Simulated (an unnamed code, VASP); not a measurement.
# Cross-check of SnO2 between VASP and the unnamed code, part 2 of 2

Wanted: the spread between two codes on one cell, functional and k mesh. The cell is taken from a series of runs on this material, whose earlier steps may have relaxed, scaled, displaced or heated it; both programs get it as it stands.

VASP 6.6.1 and the unnamed code.

So far. Step 3 (VASP: single point, LDA, pair 1): The run ends at a pressure of -12.63 GPa, with forces up to 0.034 eV/Å.

## (5) VASP: single point, LDA, pair 2

Level of this step: LDA; plane waves and PAW (Sn_d, O) (VASP).

With cell and atoms fixed, the geometry can't cause a difference; cores, projectors, grids and the points listed under the comparison can.

File INCAR:

```
SYSTEM = SnO2
PREC = Accurate
ENCUT = 600
EDIFF = 1E-06
NELM = 120
ISMEAR = -1
SIGMA = 0.02
LREAL = .FALSE.
ALGO = Normal
GGA = PW92
NBANDS = 64
LORBIT = 11
LWAVE = .FALSE.
LCHARG = .FALSE.
ISIF = 2
LASPH = .TRUE.
GGA_COMPAT = .FALSE.
EFERMI = MIDGAP
KPAR = 2
```

File POSCAR:

```
SnO2
1.0
   -3.2976304550      3.4144700000      3.4140210000
    3.2976304550     -3.4144700000      3.4140210000
    3.2976304550      3.4144700000     -3.4140210000
Sn O
4 8
Direct
    1.0000000000      0.2500000000      0.7500000000
    1.0000000000      0.7500000000      0.2500000000
    0.5000000000      0.5000000000      0.5000000000
    0.5000000000      0.0000000000      1.0000000000
    0.1919477928      0.1919477928      0.5000000000
    0.6919485221      0.7500000000      0.9419485221
    0.1919477928      0.6919477928      1.0000000000
    0.3080514779      0.7500000000      0.5580514779
    0.6919485221      0.2500000000      0.4419485221
    0.3080514779      0.2500000000      0.0580514779
    0.8080522072      0.3080522072      1.0000000000
    0.8080522072      0.8080522072      0.5000000000
```

File KPOINTS:

```
Automatic mesh
0
Gamma
6 6 6
0 0 0
```

PAW data sets: Sn_d and O (LDA family, release 64).

The run is started by

```bash
$ mpirun -np 2 vasp_std
```

Numbers of over 12 decimals in the logs are rounded to 6 here.

Log:

```text
[banner, memory and clock lines left out]
running    2 mpi-ranks, on    1 nodes
[...]
[... a notice as in an earlier step ...]

 LDA part: xc-table for (Slater(with rela. corr.)+PW92), standard interpolation
 POSCAR, INCAR and KPOINTS ok, starting setup
[...]
entering main loop
       N       E                     dE             d eps       ncg     rms          rms(c)
DAV:   1     0.167112187082E+04    0.16711E+04   -0.52686E+04  6832   0.275E+03
DAV:   2     0.281405074979E+03   -0.13897E+04   -0.13181E+04  6104   0.853E+02
DAV:   3    -0.636162384804E+02   -0.34502E+03   -0.33546E+03  6408   0.294E+02
DAV:   4    -0.951984335873E+02   -0.31582E+02   -0.31202E+02  7344   0.967E+01
[...]
DAV:  12    -0.841566197909E+02    0.25528E-06   -0.72808E-05  7440   0.581E-02    0.309E-02
DAV:  13    -0.841566125607E+02    0.72302E-05   -0.35744E-05  7792   0.343E-02    0.186E-03
DAV:  14    -0.841566128569E+02   -0.29622E-06   -0.33109E-06  5192   0.910E-03
   1 F= -.84156613E+02 E0= -.84156612E+02  d E =-.987970E-06
```

From OUTCAR (step 5):

```text
  Total      -16.4719796    -11.1966393    -11.1563467      0.0000000      0.0000000      0.0000000
  in kB     -171.6346279   -116.6666703   -116.2468302      0.0000000      0.0000000      0.0000000
  external PRESSURE =    -134.8493762 kB  Pullay stress =       0.0000000 kB

 POSITION                                       TOTAL-FORCE (eV/Angst)
 -----------------------------------------------------------------------------------
      3.29763      1.70724     -1.70701         0.000000      0.000000      0.000000
      3.29763     -1.70724      1.70701         0.000000      0.000000      0.000000
      1.64882      1.70724      1.70701         0.000000      0.000000      0.000000
     -1.64882      1.70724      1.70701         0.000000      0.000000      0.000000
      1.64882      1.70724     -0.39638         0.000000      0.000000      0.019772
      3.29763      3.01804      1.70701         0.000000      0.019998      0.000000
      1.64882     -1.70724      3.01764         0.000000      0.000000      0.019772
      3.29763      0.39643      1.70701         0.000000     -0.019998      0.000000
      0.00000      3.01804      1.70701         0.000000      0.019998      0.000000
      0.00000      0.39643      1.70701         0.000000     -0.019998      0.000000
     -1.64882      1.70724      3.81040        -0.000000      0.000000     -0.019772
      1.64882      1.70724      3.81040        -0.000000      0.000000     -0.019772
 -----------------------------------------------------------------------------------
    total drift:                                0.000000      0.000000     -0.000000

  FREE ENERGIE OF THE ION-ELECTRON SYSTEM (eV)
  ---------------------------------------------------
  free  energy   TOTEN  =       -84.1566128569 eV

  energy  without entropy=      -84.1566118690  energy(sigma->0) =      -84.15661236

[... 1 part as in an earlier step ...]

[... 2 further parts left out ...]
[key lines of the parts left out:]
E-fermi :   5.1983
```

The run ends at a pressure of -13.48 GPa, with forces up to 0.020 eV/Å.

## (6) the unnamed code: single point, LDA, pair 2

The same cell, functional (in two slightly different forms), mesh and smearing now go to the unnamed code, which takes its cutoff from its data sets.

The cell is taken from a series of runs on this material, whose earlier steps may have relaxed, scaled, displaced or heated it; both programs get it as it stands.

File input.yaml:

```yaml
crystal:
  lattice:
    - [-3.297630455, 3.41447, 3.414021]
    - [3.297630455, -3.41447, 3.414021]
    - [3.297630455, 3.41447, -3.414021]
  atoms:
    - { symbol: Sn, position: [1.0, 0.25, 0.75] }
    - { symbol: Sn, position: [0.0, 0.75, 0.25] }
    - { symbol: Sn, position: [0.5, 0.5, 0.5] }
    - { symbol: Sn, position: [0.5, 0.0, 0.0] }
    - { symbol: O, position: [0.1919477928, 0.1919477928, 0.5] }
    - { symbol: O, position: [0.6919485221, 0.75, 0.9419485221] }
    - { symbol: O, position: [0.1919477928, 0.6919477928, 1.0] }
    - { symbol: O, position: [0.3080514779, 0.75, 0.5580514779] }
    - { symbol: O, position: [0.6919485221, 0.25, 0.4419485221] }
    - { symbol: O, position: [0.3080514779, 0.25, 0.0580514779] }
    - { symbol: O, position: [0.8080522072, 0.3080522072, 0.0] }
    - { symbol: O, position: [0.8080522072, 0.8080522072, 0.5] }
kpoints:
  mp_grid: { grid: [6, 6, 6] }
  band_path:
    path:
      - [0.0, 0.0, 0.0]
      - [0.5, -0.5, 0.5]
      - [0.47634207, -0.47634207, 0.52365793]
      - [-0.47634207, 0.47634207, 0.47634207]
      - [0.0, 0.5, 0.0]
      - [0.25, 0.25, 0.25]
      - [0.5, 0.0, 0.0]
      - [0.0, 0.0, 0.5]
    npoints: 1
hamiltonian:
  xc: lda
  pseudopotentials: { kind: paw, paw: { folder: soft_1 }, xc_functional: pbe }
scf:
  occupations: { method: fermi_dirac, width: 0.02 }
  n_extra_bands: 8
output:
  eigenvalues: true
  forces: true
  stress: true
```

The run is started by

```bash
$ dft run input.yaml --threads 2 --pin off --max-ram 92160MiB --backend cuda --events-out ev --progress --plain --runs-dir out --devices 1 --max-vram 13GiB
```

Log:

```text
[...]
GPUs: using 1 of 1 available (devices: 1).
[...]
GPU FFT provider: cuFFT
GPU libraries: cuBLAS 13.8.2, cuFFT 12.4.0, cuSOLVER 12.3.4
Crystal: 12 atoms, lattice volume = 153.763 Å³
Basis set: ecut = 420 eV, 3007 PW (Γ)
Bands: 60, of which v1, the nominal top of the filled ones, is band 52 counted from 1 (51 counted from 0)
Symmetry: 16 space group operations
[...]
k-point 0: bands = [... 48 lower, 7.4051, 7.4244, 7.4251, 8.1409, 8.4396, 12.1955, 12.1963, 13.2392, ... 4 higher]
  k-point 1: bands = [... 48 lower, 7.3660, 7.3963, 7.4392, 8.0377, 9.3173, 12.3162, 12.3927, 13.2902, ... 4 higher]
  k-point 2: bands = [... 48 lower, 7.3361, 7.4157, 7.4952, 7.8448, 10.6464, 12.3647, 12.8823, 13.3922, ... 4 higher]
  k-point 45: bands = [... 48 lower, 6.9719, 6.9737, 7.3366, 7.3380, 11.9613, 11.9622, 13.3346, 13.3350, ... 4 higher]
[key lines of the parts left out:]
SCF converged after 8 iterations
Free energy (F): -27960.507211 eV
Fermi energy:    8.290761 eV
P = ⅓ Tr σ = -14.1136 GPa (-141.136 kbar)
```

Wall time 11 s (1 × NVIDIA H100 80GB HBM3 (shared by up to 6 runs) with 2 threads of AMD EPYC 7R13 (Zen 3), shared host); peak memory 0.93 GiB.

## (7) Comparison

The two programs side by side:

```
              quantity  unnamed   VASP  difference
        pressure (GPa)  -14.11  -13.48       -0.63
gap on the k mesh (eV)   0.299   0.327      -0.029
```

The largest component of a force difference here is 19 meV/Å. A gap on the mesh is an upper bound, since the band edges may lie between its points.

## (8) VASP: single point, LDA, pair 3

A single point takes one fixed geometry, so differences don't come from the geometry; what else differs is listed under the comparison. The cell compared in this pair holds 163.85 Å³, against 153.76 Å³ for the pair before.

INCAR: that of step 5 with these lines changed.

```diff
@@ -17,3 +17,2 @@
 GGA_COMPAT = .FALSE.
-EFERMI = MIDGAP
 KPAR = 2
```

File POSCAR:

```
SnO2
1.0
   -3.3788528800      3.5510488000      3.4140210000
    3.3788528800     -3.5510488000      3.4140210000
    3.3788528800      3.5510488000     -3.4140210000
Sn O
4 8
Direct
    0.0000000000      0.2500000000      0.7500000000
    0.0000000000      0.7500000000      0.2500000000
    0.5000000000      0.5000000000      0.5000000000
    0.5000000000      0.0000000000      0.0000000000
    0.1902752612      0.1902752612      0.5000000000
    0.6899578550      0.7500000000      0.9399578550
    0.1902752612      0.6902752612      0.0000000000
    0.3100421450      0.7500000000      0.5600421450
    0.6899578550      0.2500000000      0.4399578550
    0.3100421450      0.2500000000      0.0600421450
    0.8097247388      0.3097247388      0.0000000000
    0.8097247388      0.8097247388      0.5000000000
```

KPOINTS is that of step 5.

The run is started by

```bash
$ mpirun -np 2 vasp_std
```

Log:

```text
[... set-up lines as in an earlier step ...]
 entering main loop
       N       E                     dE             d eps       ncg     rms          rms(c)
DAV:   1     0.164768558532E+04    0.16477E+04   -0.52897E+04  6856   0.270E+03
DAV:   2     0.276591054347E+03   -0.13711E+04   -0.12998E+04  6120   0.838E+02
DAV:   3    -0.627118123405E+02   -0.33930E+03   -0.33063E+03  6464   0.289E+02
DAV:   4    -0.938204170823E+02   -0.31109E+02   -0.30717E+02  7336   0.952E+01
[...]
DAV:  13    -0.829455735707E+02   -0.19549E-05   -0.13590E-05  8432   0.347E-02    0.151E-02
DAV:  14    -0.829455712230E+02    0.23477E-05   -0.68574E-06  6232   0.150E-02    0.512E-03
DAV:  15    -0.829455711816E+02    0.41371E-07   -0.94615E-07  4136   0.508E-03
   1 F= -.82945571E+02 E0= -.82945406E+02  d E =-.330872E-03
```

OUTCAR, selected parts (step 8):

```text
  Total      -27.3796287    -23.4288298    -13.1654269      0.0000000      0.0000000      0.0000000
  in kB     -267.7232162   -229.0915536   -128.7340482      0.0000000      0.0000000      0.0000000
  external PRESSURE =    -208.5162726 kB  Pullay stress =       0.0000000 kB

 POSITION                                       TOTAL-FORCE (eV/Angst)
 -----------------------------------------------------------------------------------
      3.37885      1.77552     -1.70701        -0.000000     -0.000000     -0.000000
      3.37885     -1.77552      1.70701        -0.000000     -0.000000      0.000000
      1.68943      1.77552      1.70701        -0.000000     -0.000000      0.000000
     -1.68943      1.77552      1.70701        -0.000000     -0.000000     -0.000000
      1.68943      1.77552     -0.40780         0.000000     -0.000000      0.005054
      3.37885      3.12462      1.70701        -0.000000      0.024311      0.000000
      1.68943     -1.77552      3.00622         0.000000     -0.000000      0.005054
      3.37885      0.42643      1.70701        -0.000000     -0.024311     -0.000000
     -0.00000      3.12462      1.70701        -0.000000      0.024311      0.000000
     -0.00000      0.42643      1.70701        -0.000000     -0.024311     -0.000000
     -1.68943      1.77552      3.82182        -0.000000     -0.000000     -0.005054
      1.68943      1.77552      3.82182        -0.000000     -0.000000     -0.005054
 -----------------------------------------------------------------------------------
    total drift:                                0.000000      0.000000     -0.000000

  FREE ENERGIE OF THE ION-ELECTRON SYSTEM (eV)
  ---------------------------------------------------
  free  energy   TOTEN  =       -82.9455711816 eV

  energy  without entropy=      -82.9452403095  energy(sigma->0) =      -82.94540575

[... 1 part as in an earlier step ...]

[... 2 further parts left out ...]
[key lines of the parts left out:]
E-fermi :   4.3167
```

The run ends at a pressure of -20.85 GPa, with forces up to 0.024 eV/Å.

## (9) the unnamed code: single point, LDA, pair 3

The same cell, functional (in two slightly different forms), mesh and smearing now go to the unnamed code, which takes its cutoff from its data sets.

The cell is taken from a series of runs on this material, whose earlier steps may have relaxed, scaled, displaced or heated it; both programs get it as it stands.

input.yaml, the sections that differ from step 6:

```yaml
crystal:
  lattice:
    - [-3.37885288, 3.5510488, 3.414021]
    - [3.37885288, -3.5510488, 3.414021]
    - [3.37885288, 3.5510488, -3.414021]
  atoms:
    - { symbol: Sn, position: [1.0, 0.25, 0.75] }
    - { symbol: Sn, position: [0.0, 0.75, 0.25] }
    - { symbol: Sn, position: [0.5, 0.5, 0.5] }
    - { symbol: Sn, position: [0.5, 0.0, 0.0] }
    - { symbol: O, position: [0.1902752612, 0.1902752612, 0.5] }
    - { symbol: O, position: [0.689957855, 0.75, 0.939957855] }
    - { symbol: O, position: [0.1902752612, 0.6902752612, 1.0] }
    - { symbol: O, position: [0.310042145, 0.75, 0.560042145] }
    - { symbol: O, position: [0.689957855, 0.25, 0.439957855] }
    - { symbol: O, position: [0.310042145, 0.25, 0.060042145] }
    - { symbol: O, position: [0.8097247388, 0.3097247388, 0.0] }
    - { symbol: O, position: [0.8097247388, 0.8097247388, 0.5] }
# kpoints, hamiltonian, scf, output: as in step 6
```

The run is started by

```bash
$ dft run input.yaml --threads 2 --pin off --max-ram 92160MiB --backend cuda --events-out ev --progress --plain --runs-dir out --devices 1 --max-vram 13GiB
```

Log:

```text
[...]
GPUs: using 1 of 1 available (devices: 1).
[...]
GPU FFT provider: cuFFT
GPU libraries: cuBLAS 13.8.2, cuFFT 12.4.0, cuSOLVER 12.3.4
Crystal: 12 atoms, lattice volume = 163.852 Å³
Basis set: ecut = 420 eV, 3179 PW (Γ)
Bands: 60, of which v1, the nominal top of the filled ones, is band 52 counted from 1 (51 counted from 0)
Symmetry: 16 space group operations
[...]
k-point 0: bands = [... 48 lower, 6.5093, 6.7108, 6.7869, 6.9302, 7.2573, 10.7109, 10.9401, 11.7215, ... 4 higher]
  k-point 1: bands = [... 48 lower, 6.4883, 6.7240, 6.7624, 7.1617, 7.9021, 10.8689, 11.0317, 11.7580, ... 4 higher]
  k-point 2: bands = [... 48 lower, 6.6106, 6.7230, 6.7240, 6.9726, 9.2071, 10.9894, 11.2851, 11.8019, ... 4 higher]
  k-point 45: bands = [... 48 lower, 6.0251, 6.3289, 6.4178, 6.7297, 10.2698, 10.5663, 11.7495, 11.8978, ... 4 higher]
[key lines of the parts left out:]
SCF converged after 8 iterations
Free energy (F): -27959.243970 eV
Fermi energy:    7.236306 eV
P = ⅓ Tr σ = -21.2650 GPa (-212.650 kbar)
```

Run time: 8.3 s. Hardware: 1 × NVIDIA H100 80GB HBM3 (shared by up to 6 runs) with 2 threads of AMD EPYC 7R13 (Zen 3), shared host; peak memory 0.95 GiB.

## (10) Differences

The two programs side by side:

```csv
quantity,unnamed code,VASP,difference
pressure (GPa),-21.27,-20.85,-0.41
gap on the k mesh (eV),0.089,0.089,-0.001
```

The largest component of a force difference here is 23 meV/Å. A gap on the mesh is an upper bound, since the band edges may lie between its points.

## (11) Summary of results

- r.m.s. force difference (single point, LDA, pair 1): 14 meV/Å
- difference in pressure (single point, LDA, pair 1): -0.64 GPa
- difference in gap on the k mesh (single point, LDA, pair 2): -0.029 eV
- r.m.s. force difference (single point, LDA, pair 2): 8.9 meV/Å
- difference in pressure (single point, LDA, pair 2): -0.63 GPa
- difference in gap on the k mesh (single point, LDA, pair 3): -5.9e-4 eV
- r.m.s. force difference (single point, LDA, pair 3): 8.9 meV/Å

What this shows: The r.m.s. force difference is 14 meV/Å (single point, LDA, pair 1), beyond the 12 meV/Å picked in this series as the mark of a large difference. What causes the difference of the single point, LDA, pair 1 pair stays open here. 1 further pair of this series is not shown here. Such differences can come from data sets, numerical settings and the points named under the comparisons, not from the functional's error against experiment.

[Lines on the potential files, build, host, timing and source positions are cut from VASP's logs without a mark.]

[Logs are printed without paths, hosts, clocks, repeated set-up lines and the standing remarks that a program may print on its own settings, such as how far it seeks lower states.]

[Hosts, paths, dates, database ids (printed as entryN), source tags and the programs' standing remarks are cut or masked in the printed files.]

[VASP runs that did not converge can be left out without a line of their own.]
